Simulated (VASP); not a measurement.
# MoS₂, band structure: which settings are enough?

MoS₂, P6_3/mmc (no. 194), 6 atoms in the cell. R2SCAN; PAW potentials Mo_sv, S (PBE set). VASP 6.6.1.

Wanted: band energies at the path's corners within 0.02 eV; smallest gap over path and mesh within 0.01 eV.

What the run is for: bands; Accuracy asked: standard; Route: KPOINTS_OPT.

Band energies at the path's corners: counted from the valence top.

POSCAR:
```
MoS2
1.0
    3.1690000000      0.0000000000      0.0000000000
   -1.5845000000      2.7444345046      0.0000000000
    0.0000000000      0.0000000000     12.3240000000
Mo S
2 4
Direct
    0.6666666667      0.3333333333      0.7500000000
    0.3333333333      0.6666666667      0.2500000000
    0.6666666667      0.3333333333      0.3770000000
    0.3333333333      0.6666666667      0.8770000000
    0.6666666667      0.3333333333      0.1230000000
    0.3333333333      0.6666666667      0.6230000000
```

The series start from Plane-wave cutoff (eV): 300; k-point mesh: 7 × 7 × 2; k points a path segment: 12; Electronic threshold (eV): 1e-6; Precision mode (PREC): Accurate; Bands in all (NBANDS): 42; Aspherical gradient terms in the spheres (LASPH): yes; Highest l that the mixer handles (LMAXMIX): 4. Each series keeps the choices made before it, and each single choice may use up half of a tolerance.

## Plane-wave cutoff (eV)

| Plane-wave cutoff (eV) | Band energies at the path's corners, largest deviation (eV) | Smallest gap over path and mesh (eV) | Time (s) |
|---|---|---|---|
| 210 | 0.017 | 0.990 | 104 |
| 260 | 0.004 | 0.994 | 185 |
| 300 | 0.002 | 0.992 | 248 |
| 340 | 0.002 | 0.991 | 248 |
| 420 | 0.000 | 0.991 | 270 |
| 520 (reference) | 0.000 | 0.992 | 317 |

Chosen: 260, the loosest value from which every tighter one stays within half of the tolerance.

## k-point mesh

| k-point mesh | Band energies at the path's corners, largest deviation (eV) | Smallest gap over path and mesh (eV) | Time (s) |
|---|---|---|---|
| 3 × 3 × 1 | 0.086 | 1.017 | 156 |
| 4 × 4 × 1 | 0.006 | 0.992 | 150 |
| 5 × 5 × 2 | 0.002 | 0.994 | 154 |
| 7 × 7 × 2 | 0.000 | 0.994 | 185 |
| 8 × 8 × 2 | 0.000 | 0.994 | 204 |
| 10 × 10 × 3 (reference) | 0.000 | 0.994 | 264 |

Chosen: 4 × 4 × 1.

## Electronic threshold (eV)

| Electronic threshold (eV) | Band energies at the path's corners, largest deviation (eV) | Smallest gap over path and mesh (eV) | Time (s) |
|---|---|---|---|
| 0.001 | 0.007 | 0.986 | 105 |
| 0.0001 | 0.001 | 0.992 | 125 |
| 1e-5 | 0.000 | 0.992 | 124 |
| 1e-6 | 0.000 | 0.992 | 150 |
| 1e-7 (reference) | 0.000 | 0.992 | 156 |

Chosen: 0.0001.

## Precision mode (PREC)

| Precision mode (PREC) | Band energies at the path's corners, largest deviation (eV) | Smallest gap over path and mesh (eV) | Time (s) |
|---|---|---|---|
| SingleN | 0.033 | 1.000 | 40 |
| Normal | 0.002 | 0.991 | 43 |
| Accurate (reference) | 0.000 | 0.992 | 125 |

Chosen: Normal.

## Bands in all (NBANDS)

| Bands in all (NBANDS) | Band energies at the path's corners, largest deviation (eV) | Smallest gap over path and mesh (eV) | Time (s) |
|---|---|---|---|
| 28 | 0.075 | 0.991 | 38 |
| 29 | 0.051 | 0.992 | 36 |
| 30 | 0.027 | 0.989 | 35 |
| 32 | 0.005 | 0.990 | 35 |
| 42 | 0.001 | 0.991 | 43 |
| 52 (reference) | 0.000 | 0.991 | 52 |

Chosen: 32.

## Aspherical gradient terms in the spheres (LASPH)

| Aspherical gradient terms in the spheres (LASPH) | Band energies at the path's corners, largest deviation (eV) | Smallest gap over path and mesh (eV) | Time (s) |
|---|---|---|---|
| no | 0.011 | 0.986 | 29 |
| yes (reference) | 0.000 | 0.990 | 35 |

Chosen: yes; the one before it in the list is off by more than half of the tolerance.

## Highest l that the mixer handles (LMAXMIX)

| Highest l that the mixer handles (LMAXMIX) | Band energies at the path's corners, largest deviation (eV) | Smallest gap over path and mesh (eV) | Time (s) |
|---|---|---|---|
| 2 | 0.001 | 0.990 | 35 |
| 4 | 0.000 | 0.990 | 35 |
| 6 (reference) | 0.000 | 0.990 | 35 |

Chosen: 2.

## All choices together

| Input | Band energies at the path's corners, largest deviation (eV) | Smallest gap over path and mesh (eV) | Time (s) |
|---|---|---|---|
| the program's defaults (naive) | 0.016 | 0.986 | 44 |
| chosen settings | 0.008 | 0.990 | 35 |
| reference settings throughout | 0.000 | 0.992 | 1049 |

The tolerance is met.

## The input

INCAR:
```
SYSTEM = MoS2
METAGGA = R2SCAN
ISMEAR = 0
SIGMA = 0.03
LWAVE = .FALSE.
LCHARG = .FALSE.
NBANDS = 32
PREC = Normal
LASPH = .TRUE.
LREAL = .FALSE.
ALGO = Normal
EDIFF = 1E-4
NELM = 120
GGA_COMPAT = .FALSE.
ENCUT = 260
EFERMI = MIDGAP
LMAXMIX = 2
LMIXTAU = .TRUE.
KPAR = 2
```

KPOINTS:
```
Automatic mesh
0
Gamma
  4 4 1
  0 0 0
```

KPOINTS_OPT:
```
path GMKGALHA,LM,KH
12
line-mode
reciprocal
 0.0000000000  0.0000000000  0.0000000000  G
 0.5000000000  0.0000000000  0.0000000000  M

 0.5000000000  0.0000000000  0.0000000000  M
 0.3333333333  0.3333333333  0.0000000000  K

 0.3333333333  0.3333333333  0.0000000000  K
 0.0000000000  0.0000000000  0.0000000000  G

 0.0000000000  0.0000000000  0.0000000000  G
 0.0000000000  0.0000000000  0.5000000000  A

 0.0000000000  0.0000000000  0.5000000000  A
 0.5000000000  0.0000000000  0.5000000000  L

 0.5000000000  0.0000000000  0.5000000000  L
 0.3333333333  0.3333333333  0.5000000000  H

 0.3333333333  0.3333333333  0.5000000000  H
 0.0000000000  0.0000000000  0.5000000000  A

 0.5000000000  0.0000000000  0.5000000000  L
 0.5000000000  0.0000000000  0.0000000000  M

 0.3333333333  0.3333333333  0.0000000000  K
 0.3333333333  0.3333333333  0.5000000000  H
```

Commands:
```
cat potpaw_PBE.64/Mo_sv/POTCAR potpaw_PBE.64/S/POTCAR > POTCAR
mpirun -np 2 vasp_std > vasp.out
```

The naive input happens to agree within the tolerance here, in 44 s.

Limits: r2SCAN gaps are mostly well below measured ones.

The chosen input took VASP 6.6.1 35 s on 2 cores (Intel Xeon Platinum 8375C @ 2.90GHz (Ice Lake)), a shared host.

## An input that fails: fixed density asked without a density file (and a path of k points in place of the mesh)

VASP's message: ERROR: charge density could not be read from file CHGCAR for ICHARG>10.

Changes against the starting input:
```
- NELM = 120
+ NELM = 84
+ ICHARG = 11
```
